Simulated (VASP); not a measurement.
# ScPd3 (Pm-3m) in VASP: further runs

Runs on ScPd3. Level: PBEsol. Tasks: single point.

Program: VASP 6.6.1. These are calculated values, not measurements. Logs are shortened: lines on timing, memory, paths and dates and some standing lists are left out, and cuts for length are marked.

### Step 1. The structure

It takes space group Pm-3m (No. 221, cubic). Conventional cell: a = 3.982 Å, b = 3.982 Å, c = 3.982 Å, α = 90.00°, β = 90.00°, γ = 90.00°. Sc (site symmetry m-3m) has 12 Pd at 2.82 Å as nearest neighbours. Around Pd (site symmetry 4/mmm) lie 4 Sc at 2.82 Å and 8 Pd at 2.82 Å.

### Step 2. Single point, PBEsol

Input file INCAR:

```
SYSTEM = ScPd3
ALGO     = Normal         ! electronic algorithm
EDIFF    = 1E-6           ! SCF threshold, eV
ENCUT    = 520            ! plane-wave cutoff, eV
GGA      = PS             ! functional
ISIF     = 2              ! what is computed and relaxed
ISMEAR   = -1             ! smearing method
LASPH    = .TRUE.         ! aspherical terms in the spheres
LCHARG   = .FALSE.        ! write CHGCAR
LREAL    = .FALSE.        ! projectors in reciprocal space
LWAVE    = .FALSE.        ! write WAVECAR
NBANDS   = 28             ! bands
NELM     = 60             ! most SCF steps
PREC     = Accurate       ! precision mode
SIGMA    = 0.1            ! smearing width, eV
```

Input file KPOINTS:

```
k-points
0
G
  3 3 3
  0 0 0
```

Input file POSCAR:

```
ScPd3
1.0
    3.9820000000      0.0000000000      0.0000000000
    0.0000000000      3.9820000000      0.0000000000
    0.0000000000      0.0000000000      3.9820000000
Sc Pd
1 3
Direct
    0.0000000000      0.0000000000      0.0000000000
    0.0000000000      0.5000000000      0.5000000000
    0.5000000000      0.0000000000      0.5000000000
    0.5000000000      0.5000000000      0.0000000000
```

Potentials or basis: VASP PAW PBE potentials, release 64 (Sc_sv, Pd).

The run is started by

```sh
$ cat potpaw_PBE.64/Sc_sv/POTCAR potpaw_PBE.64/Pd/POTCAR > POTCAR
$ mpirun -np 1 vasp_std > vasp.out
```

OUTCAR:

```text
SYSTEM = ScPd3
   EDIFF = 1E-6
   ENCUT = 520
   GGA = PS
   ISIF = 2
   ISMEAR = -1
   LASPH = .TRUE.
   LREAL = .FALSE.
   NELM = 60
   PREC = Accurate

 ion  position               nearest neighbor table
   1  0.000  0.000  0.000-   2 2.82   3 2.82   4 2.82   2 2.82   3 2.82   2 2.82   4 2.82   2 2.82
                             3 2.82   4 2.82   3 2.82   4 2.82
   2  0.000  0.500  0.500-   1 2.82   3 2.82   4 2.82   1 2.82   4 2.82   1 2.82   3 2.82   1 2.82
                             3 2.82   4 2.82   4 2.82   3 2.82
   3  0.500  0.000  0.500-   1 2.82   2 2.82   4 2.82   1 2.82   4 2.82   2 2.82   4 2.82   4 2.82
                             1 2.82   2 2.82   1 2.82   2 2.82
   4  0.500  0.500  0.000-   1 2.82   2 2.82   3 2.82   2 2.82   3 2.82   1 2.82   3 2.82   3 2.82
                             1 2.82   2 2.82   2 2.82   1 2.82

  LATTYP: Found a simple cubic cell.
 ALAT       =     3.9820000000

  Lattice vectors:

 A1 = (   3.9820000000,   0.0000000000,   0.0000000000)
 A2 = (   0.0000000000,   3.9820000000,   0.0000000000)
 A3 = (   0.0000000000,   0.0000000000,   3.9820000000)

Analysis of symmetry for initial positions (statically):
=====================================================================
 Subroutine PRICEL returns:
 Original cell was already a primitive cell.

 Routine SETGRP: Setting up the symmetry group for a
 simple cubic supercell.

 Subroutine GETGRP returns: Found 48 space group operations
 (whereof 48 operations were pure point group operations)
 out of a pool of 48 trial point group operations.

The static configuration has the point symmetry O_h .

Analysis of symmetry for dynamics (positions and initial velocities):
=====================================================================
 Subroutine PRICEL returns:
 Original cell was already a primitive cell.

 Routine SETGRP: Setting up the symmetry group for a
 simple cubic supercell.

 Subroutine GETGRP returns: Found 48 space group operations
 (whereof 48 operations were pure point group operations)
 out of a pool of 48 trial point group operations.

The dynamic configuration has the point symmetry O_h .

 Subroutine INISYM returns: Found 48 space group operations
 (whereof 48 operations are pure point group operations),
 and found     1 'primitive' translations

----------------------------------------------------------------------------------------

                                     Primitive cell

  volume of cell :      63.1399

  direct lattice vectors                    reciprocal lattice vectors
     3.982000000  0.000000000  0.000000000     0.251130085  0.000000000  0.000000000
     0.000000000  3.982000000  0.000000000     0.000000000  0.251130085  0.000000000
     0.000000000  0.000000000  3.982000000     0.000000000  0.000000000  0.251130085

  length of vectors
     3.982000000  3.982000000  3.982000000     0.251130085  0.251130085  0.251130085

  position of ions in fractional coordinates (direct lattice)
     0.000000000  0.000000000  0.000000000
     0.000000000  0.500000000  0.500000000
     0.500000000  0.000000000  0.500000000
     0.500000000  0.500000000  0.000000000

  ion indices of the primitive-cell ions
   primitive index   ion index
                 1           1
                 2           2
                 3           3
                 4           4

----------------------------------------------------------------------------------------

 KPOINTS: k-points

Automatic generation of k-mesh.
 Grid dimensions read from file:
 generate k-points for:    3    3    3

 Generating k-lattice:

  Cartesian coordinates                     Fractional coordinates (reciprocal lattice)
     0.083710028  0.000000000  0.000000000     0.333333333  0.000000000  0.000000000
     0.000000000  0.083710028  0.000000000     0.000000000  0.333333333  0.000000000
     0.000000000  0.000000000  0.083710028     0.000000000  0.000000000  0.333333333

  Length of vectors
     0.083710028  0.083710028  0.083710028

  Shift w.r.t. Gamma in fractional coordinates (k-lattice)
     0.000000000  0.000000000  0.000000000

 Subroutine IBZKPT returns following result:
 ===========================================

 Found      4 irreducible k-points:

 Following reciprocal coordinates:
            Coordinates               Weight
  0.000000  0.000000  0.000000      1.000000
  0.333333  0.000000  0.000000      6.000000
  0.333333  0.333333  0.000000     12.000000
  0.333333  0.333333  0.333333      8.000000
   k-points           NKPTS =      4   k-points in BZ     NKDIM =      4   number of bands    NBANDS=     28
   number of dos      NEDOS =    301   number of ions     NIONS =      4
   total plane-waves  NPLWV =  27000
   dimension x,y,z NGX =    30 NGY =   30 NGZ =   30
   dimension x,y,z NGXF=    60 NGYF=   60 NGZF=   60
   ions per type =               1   3
   NGX,Y,Z   is equivalent  to a cutoff of  12.52, 12.52, 12.52 a.u.
   NGXF,Y,Z  is equivalent  to a cutoff of  25.05, 25.05, 25.05 a.u.
 SYSTEM =  ScPd3
   PREC   = accura    normal or accurate (medium, high low for compatibility)
   ISTART =      0    job   : 0-new  1-cont  2-samecut
   ICHARG =      2    charge: 1-file 2-atom 10-const
   ISPIN  =      1    spin polarized calculation?
   LNONCOLLINEAR =      F non collinear calculations
   LSORBIT =      F    spin-orbit coupling
   LASPH  =      T    aspherical Exc in radial PAW
   ENCUT  =  520.0 eV  38.22 Ry    6.18 a.u.   7.40  7.40  7.40*2*pi/ulx,y,z
   NELM   =     60;   NELMIN=  2; NELMDL= -5     # of ELM steps
   EDIFF  = 0.1E-05   stopping-criterion for ELM
   LREAL  =      F    real-space projection
   EDIFFG = 0.1E-04   stopping-criterion for IOM
   NSW    =      0    number of steps for IOM
   IBRION =     -1    ionic relax: 0-MD 1-quasi-New 2-CG
   NFREE  =      0    steps in history (QN), initial steepest desc. (CG)
   ISIF   =      2    stress and relaxation
   ISYM   =      2    0-nonsym 1-usesym 2-fastsym
   POTIM  = 0.5000    time-step for ionic-motion
   TEBEG  =    0.0;   TEEND  =   0.0 temperature during run
   PSTRESS=    0.0 pullay stress
   NELECT =      41.0000    total number of electrons
   NUPDOWN=      -1.0000    fix difference up-down
   EMIN   =  10.00;   EMAX   =-10.00  energy-range for DOS
   EFERMI =   0.00;   METHOD = LEGACY
   ISMEAR =    -1;   SIGMA  =   0.10  broadening in eV -4-tet -1-fermi 0-gaus
   EFERMI_NEDOS =   21; number of points for ismear=-14 and -15
   IALGO  =     38    algorithm
   IMIX   =      4    mixing-type and parameters
     AMIX     =   0.40;   BMIX     =  1.00
     AMIX_MAG =   1.60;   BMIX_MAG =  1.00
  volume/ion in A,a.u.               =      15.78       106.52
  Fermi-wavevector in a.u.,A,eV,Ry     =   1.417647  2.678965 27.343953  2.009724
  Thomas-Fermi vector in A             =   2.538856
   LORBIT       =      0    0 simple, 1 ext, 2 COOP (PROOUT), +10 PAW based schemes
   GGA     = PS    functional components
   LHFCALC =     F    Hartree Fock is set to
   AEXX    =    0.0000 exact exchange contribution
   IVDW    =     0    specifies the selected vdW correction
   LEPSILON=     F    determine dielectric tensor
   LRPA    =     F    only Hartree local field effects (RPA)
 non-spin polarized calculation
  energy-cutoff  :      520.00
  volume of cell :       63.14
 maximum number of plane-waves:      1743
 NGX is ok and might be reduce to    30
   NGX = 15   NGY = 15   NGZ = 15

 number of electron      40.9999985 magnetization

 Free energy of the ion-electron system (eV)
  ---------------------------------------------------
  ext. energy  EPLUGINS =         0.00000000
  ---------------------------------------------------
  free energy    TOTEN  =       -27.88521426 eV

  energy without entropy =      -27.79409920  energy(sigma->0) =      -27.83965673

 E-fermi :   8.3711     XC(G=0): -12.7165

 val. band max:        8.3442664586   @ k =   0.3333   0.0000   0.0000
 cond. band min:       8.6468418181   @ k =   0.3333   0.3333   0.3333
 fundamental gap:      0.3025753595
 Fermi energy:         8.3710819728

 k-point     1 :       0.0000    0.0000    0.0000
  band No.  band energies     occupation
      1     -40.7635      2.00000
      2     -19.4822      2.00000
      3     -19.4822      2.00000
      4     -19.4822      2.00000
      5       1.5449      2.00000
      6       3.3492      2.00000
[... 20 lines left out ...]
     27      12.1994      0.00000
     28      12.1994      0.00000

 k-point     2 :       0.3333    0.0000    0.0000
  band No.  band energies     occupation
      1     -40.7615      2.00000
      2     -19.5144      2.00000
      3     -19.4857      2.00000
      4     -19.4857      2.00000
      5       2.7376      2.00000
      6       3.8638      2.00000
[... 20 lines left out ...]
     27      15.1532      0.00000
     28      15.1532      0.00000

 k-point     3 :       0.3333    0.3333    0.0000
  band No.  band energies     occupation
      1     -40.7602      2.00000
      2     -19.5124      2.00000
      3     -19.5073      2.00000
      4     -19.4889      2.00000
      5       3.6593      2.00000
      6       4.3659      2.00000
[... 20 lines left out ...]
     27      13.1540      0.00000
     28      14.8037      0.00000

 k-point     4 :       0.3333    0.3333    0.3333
  band No.  band energies     occupation
      1     -40.7596      2.00000
      2     -19.5102      2.00000
      3     -19.5026      2.00000
      4     -19.5026      2.00000
      5       3.5432      2.00000
      6       3.9314      2.00000
[... 20 lines left out ...]
     27      12.6101      0.00000
     28      12.7715      0.00000

------------------------ aborting loop because EDIFF is reached ----------------------------------------

  FORCE on cell =-STRESS in cart. coord.  units (eV):
  Direction    XX          YY          ZZ          XY          YZ          ZX
  --------------------------------------------------------------------------------------
  -------------------------------------------------------------------------------------
  Total       -1.6990149     -1.6990149     -1.6990149      0.0000000     -0.0000000      0.0000000
  in kB      -43.1125798    -43.1125798    -43.1125798      0.0000000     -0.0000000      0.0000000
  external PRESSURE =     -43.1125798 kB  Pullay stress =       0.0000000 kB

 VOLUME and BASIS-vectors are now :
 -----------------------------------------------------------------------------
  energy-cutoff  :      520.00
  volume of cell :       63.14
      direct lattice vectors                 reciprocal lattice vectors
     3.982000000  0.000000000  0.000000000     0.251130085  0.000000000  0.000000000
     0.000000000  3.982000000  0.000000000     0.000000000  0.251130085  0.000000000
     0.000000000  0.000000000  3.982000000     0.000000000  0.000000000  0.251130085

 POSITION                                       TOTAL-FORCE (eV/Angst)
 -----------------------------------------------------------------------------------
      0.00000      0.00000      0.00000         0.000000      0.000000      0.000000
      0.00000      1.99100      1.99100         0.000000      0.000000      0.000000
      1.99100      0.00000      1.99100         0.000000      0.000000      0.000000
      1.99100      1.99100      0.00000         0.000000      0.000000      0.000000
 -----------------------------------------------------------------------------------
    total drift:                                0.000000      0.000000     -0.000000

  FREE ENERGIE OF THE ION-ELECTRON SYSTEM (eV)
  ---------------------------------------------------
  free  energy   TOTEN  =       -27.8852142633 eV

  energy  without entropy=      -27.7940991976  energy(sigma->0) =      -27.83965673
```

Run time: 6.6 s. Hardware: 1 thread of Intel Xeon Platinum 8488C (Sapphire Rapids), shared host; peak memory 0.15 GiB.

Results:

| Item | Value |
| --- | --- |
| Free energy | -27.8852 eV |
| Pressure | -4.3 GPa |
| Band gap on the k mesh | none (metal or under the smearing width) |

Caveat: the k mesh is coarse (spacing up to 0.53 Å⁻¹), so the values aren't converged; the PAW data sets were made with another functional, which shifts forces and pressure a little.

### Step 3. Single point, PBEsol

Input file INCAR:

```
SYSTEM = ScPd3
PREC     = Accurate       ! precision mode
ENCUT    = 520            ! plane-wave cutoff, eV
EDIFF    = 1E-6           ! SCF threshold, eV
ISMEAR   = -1             ! smearing method
SIGMA    = 0.1            ! smearing width, eV
LREAL    = .False.        ! projectors in reciprocal space
LASPH    = .True.         ! aspherical terms in the spheres
NELM     = 100            ! most SCF steps
ALGO     = Normal         ! electronic algorithm
ISIF     = 2              ! what is computed and relaxed
LWAVE    = .False.        ! write WAVECAR
LCHARG   = .False.        ! write CHGCAR
GGA      = PS             ! functional
NBANDS   = 28             ! bands
```

Input file KPOINTS:

```
regular mesh
0
Gamma
  6 6 6
  0 0 0
```

POSCAR is that of step 2.

Potentials or basis: VASP PAW PBE potentials, release 64 (Sc_sv, Pd).

The run is started by

```sh
$ cat potpaw_PBE.64/Sc_sv/POTCAR potpaw_PBE.64/Pd/POTCAR > POTCAR
$ mpirun -np 1 vasp_std > vasp.out
```

It took 19 s on 1 thread of Intel Xeon Platinum 8488C (Sapphire Rapids), shared host; peak memory 0.18 GiB.

Results (log left out):

- Free energy: -27.9243 eV
- Pressure: -4.6 GPa
- Band gap on the k mesh: none (metal or under the smearing width)

Levels at points of the mesh, in eV from the Fermi level:
```tsv
k point	band 16	band 17	band 18	band 19	band 20	band 21	band 22	band 23	band 24	band 25
(0.00, 0.00, 0.00)	-0.95	-0.35	0.09	0.09	0.09	2.98	2.98	3.27	3.27	3.27
(0.50, 0.00, 0.00)	-1.66	-1.66	-1.54	-1.53	-0.80	0.09	1.77	1.77	2.36	2.86
(0.50, 0.50, 0.00)	-2.04	-1.89	-1.89	-1.50	-1.34	-0.73	2.04	2.04	2.24	2.24
(0.50, 0.50, 0.50)	-1.88	-0.25	-0.25	-0.25	0.86	1.06	1.06	1.06	2.49	2.49
```

Caveat: the PAW data sets were made with another functional, which shifts forces and pressure a little.
